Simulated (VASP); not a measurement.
# ScCu (Pm-3m) in VASP: elastic constants with PBEsol

Aim: the elastic constants of ScCu with PBEsol.

Program: VASP 6.6.1. These are calculated values, not measurements. Logs are shortened: lines on timing, memory, paths and dates and some standing lists are left out, and cuts for length are marked.

### Step 1. The cell of the first run

Symmetry: Pm-3m, No. 221, cubic system. Conventional cell: a = 3.209 Å, b = 3.209 Å, c = 3.209 Å, α = 90.00°, β = 90.00°, γ = 90.00°. Within 3.7 Å of Sc (site symmetry m-3m) lie 8 Cu at 2.78 Å and 6 Sc at 3.21 Å. Cu (site symmetry m-3m) has 8 Sc at 2.78 Å and 6 Cu at 3.21 Å within 3.7 Å.

### Step 2. Elastic constants, PBEsol

INCAR reads:

```
PREC     = Accurate       # precision mode
ENCUT    = 600            # plane-wave cutoff, eV
EDIFF    = 1E-8           # SCF threshold, eV
ISMEAR   = -1             # smearing method
SIGMA    = 0.05           # smearing width, eV
LREAL    = False          # projectors in reciprocal space
LASPH    = True           # aspherical terms in the spheres
NELM     = 80             # most SCF steps
ALGO     = Normal         # electronic algorithm
ISIF     = 3              # what is computed and relaxed
LWAVE    = False          # write WAVECAR
LCHARG   = False          # write CHGCAR
GGA      = PS             # functional
IBRION   = 6              # ionic algorithm
NFREE    = 2            
POTIM    = 0.015          # step
NSW      = 1              # ionic steps
```

KPOINTS reads:

```
Automatic mesh
0
Gamma
  14 14 14
```

POSCAR reads:

```
ScCu
1.0
    3.2094208990      0.0000000000      0.0000000000
    0.0000000000      3.2094208990      0.0000000000
    0.0000000000      0.0000000000      3.2094208990
Sc Cu
1 1
Direct
    0.5000000000      0.5000000000      0.5000000000
    0.0000000000      0.0000000000      0.0000000000
```

Potentials or basis: VASP PAW PBE potentials, release 64 (Sc_sv, Cu).

Command:

```sh
$ cat potpaw_PBE.64/Sc_sv/POTCAR potpaw_PBE.64/Cu/POTCAR > POTCAR
$ mpirun -np 1 vasp_std > vasp.out
```

OUTCAR:

```text
PREC = Accurate
   ENCUT = 600
   EDIFF = 1E-8
   ISMEAR = -1
   LREAL = False
   LASPH = True
   NELM = 80
   ISIF = 3
   GGA = PS
   IBRION = 6
   NFREE = 2
   POTIM = 0.015
   NSW = 1

 ion  position               nearest neighbor table
   1  0.500  0.500  0.500-   2 2.78   2 2.78   2 2.78   2 2.78   2 2.78   2 2.78   2 2.78   2 2.78

   2  0.000  0.000  0.000-   1 2.78   1 2.78   1 2.78   1 2.78   1 2.78   1 2.78   1 2.78   1 2.78

  LATTYP: Found a simple cubic cell.
 ALAT       =     3.2094208990

  Lattice vectors:

 A1 = (   3.2094208990,   0.0000000000,   0.0000000000)
 A2 = (   0.0000000000,   3.2094208990,   0.0000000000)
 A3 = (   0.0000000000,   0.0000000000,   3.2094208990)

Analysis of symmetry for initial positions (statically):
=====================================================================
 Subroutine PRICEL returns:
 Original cell was already a primitive cell.

 Routine SETGRP: Setting up the symmetry group for a
 simple cubic supercell.

 Subroutine GETGRP returns: Found 48 space group operations
 (whereof 48 operations were pure point group operations)
 out of a pool of 48 trial point group operations.

The static configuration has the point symmetry O_h .

Analysis of symmetry for dynamics (positions and initial velocities):
=====================================================================
 Subroutine PRICEL returns:
 Original cell was already a primitive cell.

 Routine SETGRP: Setting up the symmetry group for a
 simple cubic supercell.

 Subroutine GETGRP returns: Found 48 space group operations
 (whereof 48 operations were pure point group operations)
 out of a pool of 48 trial point group operations.

The dynamic configuration has the point symmetry O_h .

 Subroutine INISYM returns: Found 48 space group operations
 (whereof 48 operations are pure point group operations),
 and found     1 'primitive' translations

----------------------------------------------------------------------------------------

                                     Primitive cell

  volume of cell :      33.0583

  direct lattice vectors                    reciprocal lattice vectors
     3.209420899  0.000000000  0.000000000     0.311582691  0.000000000  0.000000000
     0.000000000  3.209420899  0.000000000     0.000000000  0.311582691  0.000000000
     0.000000000  0.000000000  3.209420899     0.000000000  0.000000000  0.311582691

  length of vectors
     3.209420899  3.209420899  3.209420899     0.311582691  0.311582691  0.311582691

  position of ions in fractional coordinates (direct lattice)
     0.500000000  0.500000000  0.500000000
     0.000000000  0.000000000  0.000000000

  ion indices of the primitive-cell ions
   primitive index   ion index
                 1           1
                 2           2

----------------------------------------------------------------------------------------

 KPOINTS: Automatic mesh

Automatic generation of k-mesh.
 Grid dimensions read from file:
 generate k-points for:   14   14   14

 Generating k-lattice:

  Cartesian coordinates                     Fractional coordinates (reciprocal lattice)
     0.022255906  0.000000000  0.000000000     0.071428571  0.000000000  0.000000000
     0.000000000  0.022255906  0.000000000     0.000000000  0.071428571  0.000000000
     0.000000000  0.000000000  0.022255906     0.000000000  0.000000000  0.071428571

  Length of vectors
     0.022255906  0.022255906  0.022255906

  Shift w.r.t. Gamma in fractional coordinates (k-lattice)
     0.000000000  0.000000000  0.000000000

 Subroutine IBZKPT returns following result:
 ===========================================

 Found    120 irreducible k-points:

 Following reciprocal coordinates:
            Coordinates               Weight
  0.000000  0.000000  0.000000      1.000000
  0.071429  0.000000  0.000000      6.000000
  0.142857  0.000000  0.000000      6.000000
  0.214286  0.000000  0.000000      6.000000
  0.285714  0.000000  0.000000      6.000000
[... 62 lines left out ...]
   LORBIT       =      0    0 simple, 1 ext, 2 COOP (PROOUT), +10 PAW based schemes
   GGA     = PS    functional components
   LHFCALC =     F    Hartree Fock is set to
   AEXX    =    0.0000 exact exchange contribution
   IVDW    =     0    specifies the selected vdW correction
   LEPSILON=     F    determine dielectric tensor
   LRPA    =     F    only Hartree local field effects (RPA)
 finite differences with symmetry
 non-spin polarized calculation
  energy-cutoff  :      600.00
  volume of cell :       33.06
 maximum number of plane-waves:      1141
 NGX is ok and might be reduce to    28
   NGX = 13   NGY = 13   NGZ = 13

--------------------------------------- Ionic step        1  -------------------------------------------

 number of electron      22.0000006 magnetization

 Free energy of the ion-electron system (eV)
  ---------------------------------------------------
  ext. energy  EPLUGINS =         0.00000000
  ---------------------------------------------------
  free energy    TOTEN  =       -11.44523967 eV

  energy without entropy =      -11.43490603  energy(sigma->0) =      -11.44007285

------------------------ aborting loop because EDIFF is reached ----------------------------------------

  FORCE on cell =-STRESS in cart. coord.  units (eV):
  Direction    XX          YY          ZZ          XY          YZ          ZX
  --------------------------------------------------------------------------------------
  -------------------------------------------------------------------------------------
  Total        0.0951200      0.0951200      0.0951200     -0.0000000      0.0000000      0.0000000
  in kB        4.6100178      4.6100178      4.6100178     -0.0000000      0.0000000      0.0000000
  external PRESSURE =       4.6100178 kB  Pullay stress =       0.0000000 kB
[... 89 lines left out ...]
  FREE ENERGIE OF THE ION-ELECTRON SYSTEM (eV)
  ---------------------------------------------------
  free  energy   TOTEN  =       -11.4405277933 eV

  energy  without entropy=      -11.4302777144  energy(sigma->0) =      -11.43540275

[... ionic steps 4 to 14 ...]

--------------------------------------- Ionic step       15  -------------------------------------------

 number of electron      22.0000008 magnetization

------------------------ aborting loop because EDIFF is reached ----------------------------------------
[... 67 lines left out ...]
--------------------------------------- Ionic step       17  -------------------------------------------

 number of electron      22.0000002 magnetization

 Free energy of the ion-electron system (eV)
  ---------------------------------------------------
  ext. energy  EPLUGINS =         0.00000000
  ---------------------------------------------------
  free energy    TOTEN  =       -11.44481974 eV

  energy without entropy =      -11.43448919  energy(sigma->0) =      -11.43965447

 E-fermi :   5.7239     XC(G=0): -11.4716

 val. band max:        5.7183518201   @ k =   0.2857   0.2857   0.0714
 cond. band min:       5.7313725943   @ k =   0.2857   0.1429   0.1429
 fundamental gap:      0.0130207742
 Fermi energy:         5.7239096601

 k-point     1 :       0.0000    0.0000    0.0000
  band No.  band energies     occupation
      1     -43.6306      2.00000
      2     -22.2315      2.00000
      3     -22.2315      2.00000
      4     -22.2315      2.00000
      5      -1.5296      2.00000
      6       1.7322      2.00000
      7       1.7327      2.00000
      8       2.6415      2.00000
      9       2.6418      2.00000
     10       2.6418      2.00000
     11       6.2607      0.00004
     12       6.2617      0.00004
     13       9.0735      0.00000
     14       9.0735      0.00000
[... 401 lines left out ...]
      2     -22.4415      2.00000
      3     -22.3151      2.00000
      4     -22.2034      2.00000
      5       0.8667      2.00000
      6       2.0185      2.00000
      7       2.3242      2.00000
      8       2.4542      2.00000
      9       2.5939      2.00000
     10       2.6759      2.00000
     11       5.0494      2.00000
     12       6.3452      0.00001
     13       7.0459      0.00000
     14       7.7590      0.00000
     15       8.7046      0.00000

 [... further k-points ...]
[... 5 lines left out ...]
  --------------------------------------------------------------------------------------
  -------------------------------------------------------------------------------------
  Total        0.0882447      0.0895632      0.0895632      0.0000000      0.0000000      0.0000000
  in kB        4.2768030      4.3407022      4.3407022      0.0000000      0.0000000      0.0000000
  external PRESSURE =       4.3194025 kB  Pullay stress =       0.0000000 kB
[... 17 lines left out ...]
  FREE ENERGIE OF THE ION-ELECTRON SYSTEM (eV)
  ---------------------------------------------------
  free  energy   TOTEN  =       -11.4448197425 eV

  energy  without entropy=      -11.4344891939  energy(sigma->0) =      -11.43965447

 INTERNAL STRAIN TENSORS FROM STRAINED CELLS
 ============================================

 INTERNAL STRAIN TENSOR FOR ION    1 for displacements in x,y,z  (eV/Angst):
          X           Y           Z          XY          YZ          ZX
  --------------------------------------------------------------------------------
  x     0.00000     0.00000     0.00000     0.00000     0.00000    -0.00000
  y     0.00000     0.00000     0.00000     0.00000     0.00000     0.00000
  z     0.00000     0.00000     0.00000     0.00000     0.00000     0.00000

 INTERNAL STRAIN TENSORS FROM DISPLACED ATOMS
 ============================================

 INTERNAL STRAIN TENSOR FOR ION    1 for displacements in x,y,z  (eV/Angst):
          X           Y           Z          XY          YZ          ZX
  --------------------------------------------------------------------------------
  x     0.00000     0.00000     0.00000     0.00000     0.00000     0.00000
  y     0.00000     0.00000     0.00000     0.00000     0.00000     0.00000
  z     0.00000     0.00000     0.00000     0.00000     0.00000     0.00000

 INTERNAL STRAIN TENSOR FOR ION    2 for displacements in x,y,z  (eV/Angst):
          X           Y           Z          XY          YZ          ZX
  --------------------------------------------------------------------------------
  x     0.00000     0.00000     0.00000     0.00000     0.00000     0.00000
  y     0.00000     0.00000     0.00000     0.00000     0.00000     0.00000
  z     0.00000     0.00000     0.00000     0.00000     0.00000     0.00000

 Eigenvectors and eigenvalues of the dynamical matrix
 ----------------------------------------------------

   1 f  =    5.832510 THz    36.646740 2PiTHz  194.551585 cm-1    24.121311 meV
             X         Y         Z           dx          dy          dz
      1.604710  1.604710  1.604710     0.763827    0.000000    0.000000
      0.000000  0.000000  0.000000    -0.645421   -0.000000    0.000000
[... 21 lines left out ...]
   6 f/i=    0.013227 THz     0.083111 2PiTHz    0.441221 cm-1     0.054704 meV
             X         Y         Z           dx          dy          dz
      1.604710  1.604710  1.604710    -0.370868    0.376141    0.370868
      0.000000  0.000000  0.000000    -0.438906    0.445146    0.438906

--------------------------------------------------------------------------------------------------------

 ELASTIC MODULI CONTR FROM IONIC RELAXATION (kBar)
 Direction    XX          YY          ZZ          XY          YZ          ZX
 --------------------------------------------------------------------------------
 XX           0.0000      0.0000      0.0000      0.0000      0.0000      0.0000
 YY           0.0000      0.0000      0.0000      0.0000      0.0000      0.0000
 ZZ           0.0000      0.0000      0.0000      0.0000      0.0000      0.0000
 XY           0.0000      0.0000      0.0000      0.0000      0.0000      0.0000
 YZ           0.0000      0.0000      0.0000      0.0000      0.0000      0.0000
 ZX           0.0000      0.0000      0.0000      0.0000      0.0000      0.0000
 --------------------------------------------------------------------------------

 TOTAL ELASTIC MODULI (kBar)
 Direction    XX          YY          ZZ          XY          YZ          ZX
 --------------------------------------------------------------------------------
 XX        1402.2442    781.0611    781.0611      0.0000     -0.0000      0.0000
 YY         781.0611   1402.2442    781.0611     -0.0000      0.0000     -0.0000
 ZZ         781.0611    781.0611   1402.2442     -0.0000      0.0000      0.0000
 XY           0.0000     -0.0000     -0.0000    533.4916      0.0000      0.0000
 YZ          -0.0000      0.0000      0.0000      0.0000    533.4916      0.0000
 ZX           0.0000     -0.0000      0.0000      0.0000      0.0000    533.4916
 --------------------------------------------------------------------------------
```

Run time: 1.7 h. Hardware: 1 thread of Intel Xeon 8259CL, shared host; peak memory 0.92 GiB.

What came out:

* Elastic constants C11, C12, C44: 140, 78, 53 GPa
* Voigt bulk modulus: 99 GPa
* Highest phonon frequency at Γ: 195 cm⁻¹

Phonon frequencies in cm⁻¹ (negative: imaginary):
```tsv
q point	frequencies
(0.000, 0.000, 0.000)	0 0 0 195 195 195
```

Elastic tensor in Voigt notation (GPa, in the Cartesian axes of the cell as first typed):
```
140  78  78   0   0   0
 78 140  78   0   0   0
 78  78 140   0   0   0
  0   0   0  53   0   0
  0   0   0   0  53   0
  0   0   0   0   0  53
```

Clamped-ion elastic tensor (GPa):
```
140  78  78   0   0   0
 78 140  78   0   0   0
 78  78 140   0   0   0
  0   0   0  53   0   0
  0   0   0   0  53   0
  0   0   0   0   0  53
```

Caveat: the PAW data sets were made with another functional, which shifts forces and pressure a little.
